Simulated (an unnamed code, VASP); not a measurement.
# SiNi in two plane-wave programs, part 2 of 2

One calculation is typed for both programs; each brings its own data sets. How far apart do they land? The structure shown is the end of the unnamed-code relaxation below.

VASP 6.6.1 and the unnamed code.

So far. Step 3 (VASP: single point, PBEsol, pair 1): The run ends at a pressure of 15.11 GPa, with forces up to 0.016 eV/Å.

**5. The unnamed code: relaxation, PBEsol**

Level of this step: the unnamed code beside VASP: Kohn-Sham DFT, plane waves, PBEsol (unnamed code).

This run makes the geometry at which the two programs are then compared. The cell compared in this pair holds 82.88 Å³, against 87.94 Å³ for the pair before.

The structure compared here is the end of the unnamed-code relaxation.

The input, input.yaml:

```yaml
crystal:
  lattice:
    - [5.1112735619, 0.0, 0.0]
    - [0.0, 3.3477920068, 0.0]
    - [0.0, 0.0, 5.5186446263]
  atoms:
    - { symbol: Ni, position: [0.0092283221, 0.25, 0.1870318991] }
    - { symbol: Ni, position: [0.4907716779, 0.75, 0.6870318991] }
    - { symbol: Ni, position: [0.5092283221, 0.25, 0.3129681009] }
    - { symbol: Ni, position: [0.9907716779, 0.75, 0.8129681009] }
    - { symbol: Si, position: [0.3210584237, 0.75, 0.0862769018] }
    - { symbol: Si, position: [0.1789415763, 0.25, 0.5862769018] }
    - { symbol: Si, position: [0.8210584237, 0.75, 0.4137230982] }
    - { symbol: Si, position: [0.6789415763, 0.25, 0.9137230982] }
kpoints:
  mp_grid: { grid: [9, 13, 8] }
scf:
  occupations: { method: fermi_dirac, width: 0.05 }
hamiltonian:
  xc: pbesol
  pseudopotentials: { kind: paw, paw: { folder: soft_1 }, xc_functional: pbe }
basis:
  ecutwfc: 600
output:
  forces: true
  stress: true
relax:
  f_tol: 0.005
  max_steps: 70
  cell: { stress_tol: 0.02, p_target: 30 }
```

On the command line:

```bash
dft run input.yaml --threads 4 --pin off --max-ram 10240MiB --backend cpu --events-out ev --progress --plain --runs-dir out
```

Numbers of over 12 decimals in the logs are rounded to 6 here.

What it wrote:

```text
[...]
Crystal: 8 atoms, lattice volume = 94.432 Å³
Basis set: ecut = 600 eV, 3151 PW (Γ), exchange–correlation on 90×54×90 points (8 copies of the dense FFT grid, shifted against one another)
Bands: 53, of which v1, the nominal top of the filled ones, is band 44 counted from 1 (43 counted from 0)
Symmetry: 8 space group operations
[...]
k-points: 175 of 936
[...]
atoms:
    - { symbol: Ni, position: [0.017873, 0.25, 0.179617] }
    - { symbol: Ni, position: [0.482127, 0.750000, 0.679617] }
    - { symbol: Ni, position: [0.517873, 0.25, 0.320383] }
    - { symbol: Ni, position: [0.982127, 0.750000, 0.820383] }
    - { symbol: Si, position: [0.330692, 0.750000, 0.103141] }
    - { symbol: Si, position: [0.169308, 0.25, 0.603141] }
    - { symbol: Si, position: [0.830692, 0.750000, 0.396859] }
    - { symbol: Si, position: [0.669308, 0.25, 0.896859] }
[key lines of the parts left out:]
SCF converged after 7 iterations
Free energy (F): -25709.656976 eV
Fermi energy:    17.655150 eV
P = ⅓ Tr σ = 30.0006 GPa (300.006 kbar)
```

It took 3.8 min on 4 threads of Arm Neoverse V1, shared host; peak memory 1.2 GiB.

**6. VASP: single point, PBEsol, pair 2**

The same cell, functional, mesh and smearing now go to VASP, with its own data sets.

The input, INCAR:

```
SYSTEM = SiNi
PREC = Accurate
ENCUT = 600
EDIFF = 1E-06
NELM = 120
ISMEAR = -1
SIGMA = 0.05
LREAL = .FALSE.
ALGO = Normal
GGA = PS
NBANDS = 36
LASPH = .TRUE.
LORBIT = 11
LWAVE = .FALSE.
LCHARG = .FALSE.
ISIF = 2
GGA_COMPAT = .FALSE.
KPAR = 2
```

The input, POSCAR:

```
SiNi
1.0
    4.8139891742      0.0000000000      0.0000000000
    0.0000000000      3.3817673849      0.0000000000
    0.0000000000      0.0000000000      5.0909250200
Ni Si
4 4
Direct
    0.0178732919      0.2500000000      0.1796167705
    0.4821267081      0.7500000000      0.6796167705
    0.5178732919      0.2500000000      0.3203832295
    0.9821267081      0.7500000000      0.8203832295
    0.3306923869      0.7500000000      0.1031409931
    0.1693076131      0.2500000000      0.6031409931
    0.8306923869      0.7500000000      0.3968590069
    0.6693076131      0.2500000000      0.8968590069
```

The input, KPOINTS:

```
Automatic mesh
0
Gamma
9 13 8
0 0 0
```

The projector-augmented-wave data sets are Ni and Si (PBE family, release 64).

On the command line:

```bash
mpirun -np 2 vasp_std
```

What it wrote:

```text
[banner, memory and clock lines left out]
running    2 mpi-ranks, on    1 nodes
[...]
[... a notice as in an earlier step ...]

 LDA part: xc-table for (Slater+PW92), standard interpolation
 POSCAR, INCAR and KPOINTS ok, starting setup
[...]
entering main loop
       N       E                     dE             d eps       ncg     rms          rms(c)
DAV:   1     0.410157813077E+03    0.41016E+03   -0.27193E+04 12600   0.213E+03
DAV:   2    -0.208203838265E+02   -0.43098E+03   -0.41630E+03 12600   0.421E+02
DAV:   3    -0.579285869531E+02   -0.37108E+02   -0.35946E+02 13636   0.146E+02
DAV:   4    -0.593145564952E+02   -0.13860E+01   -0.13739E+01 15352   0.260E+01
[...]
DAV:  13    -0.512714337250E+02    0.23237E-04   -0.49382E-05 19100   0.541E-02    0.296E-02
DAV:  14    -0.512714329397E+02    0.78529E-06   -0.11985E-05 14724   0.206E-02    0.813E-03
DAV:  15    -0.512714328088E+02    0.13088E-06   -0.15111E-06  7648   0.192E-02
   1 F= -.51271433E+02 E0= -.51264742E+02  d E =-.133821E-01
```

Parts of OUTCAR (step 6):

```text
  Total       15.5645255     15.5789732     15.5226954      0.0000000      0.0000000      0.0000000
  in kB      300.8852699    301.1645658    300.0766319      0.0000000      0.0000000      0.0000000
  external PRESSURE =     300.7088225 kB  Pullay stress =       0.0000000 kB

 POSITION                                       TOTAL-FORCE (eV/Angst)
 -----------------------------------------------------------------------------------
      0.08604      0.84544      0.91442         0.016888     -0.000000     -0.015590
      2.32095      2.53633      3.45988        -0.016888      0.000000     -0.015590
      2.49304      0.84544      1.63105         0.016888      0.000000      0.015590
      4.72795      2.53633      4.17651        -0.016888     -0.000000      0.015590
      1.59195      2.53633      0.52508        -0.002040     -0.000000      0.008601
      0.81505      0.84544      3.07055         0.002040     -0.000000      0.008601
      3.99894      2.53633      2.02038        -0.002040     -0.000000     -0.008601
      3.22204      0.84544      4.56584         0.002040      0.000000     -0.008601
 -----------------------------------------------------------------------------------
    total drift:                               -0.000000      0.000000      0.000000

  FREE ENERGIE OF THE ION-ELECTRON SYSTEM (eV)
  ---------------------------------------------------
  free  energy   TOTEN  =       -51.2714328088 eV

  energy  without entropy=      -51.2580506794  energy(sigma->0) =      -51.26474174

[... 1 part as in an earlier step ...]

[... 2 further parts left out ...]
[key lines of the parts left out:]
E-fermi :  12.8029
```

The run ends at a pressure of 30.07 GPa, with forces up to 0.023 eV/Å.

**7. Comparison**

What differs besides the data sets and the points named for the pairs above, as far as they apply: the data sets hold 88 valence electrons in the unnamed code (on its PAW soft_1 files) and 56 in VASP. Total energies have different zeros and are not compared.

Compared:

| quantity | unnamed code | VASP | difference |
| --- | --- | --- | --- |
| pressure (GPa) | 30.00 | 30.07 | -0.07 |

The largest component of a force difference here is 17 meV/Å.

**8. Summary of results**

| Item | Value |
| --- | --- |
| difference in pressure (single point, PBEsol, pair 1) | -0.11 GPa |
| r.m.s. force difference (single point, PBEsol, pair 1) | 7.4 meV/Å |
| difference in pressure (single point, PBEsol, pair 2) | -0.070 GPa |
| r.m.s. force difference (single point, PBEsol, pair 2) | 10 meV/Å |

What this shows: The r.m.s. force difference is 10 meV/Å (single point, PBEsol, pair 2), within the 12 meV/Å picked in this series as the mark of a large difference. The data sets hold unlike numbers of valence electrons (88 in the unnamed code and 56 in VASP), so part of the differences may come from the potentials. Such differences can come from data sets, numerical settings and the points named under the comparisons, not from the functional's error against experiment.

[Lines on the potential files, build, host, timing and source positions are cut from VASP's logs without a mark.]

[Logs are printed without paths, hosts, clocks, repeated set-up lines and the standing remarks that a program may print on its own settings, such as how far it seeks lower states.]

[Hosts, paths, dates, database ids (printed as entryN), source tags and the programs' standing remarks are cut or masked in the printed files.]

[VASP runs that did not converge can be left out without a line of their own.]
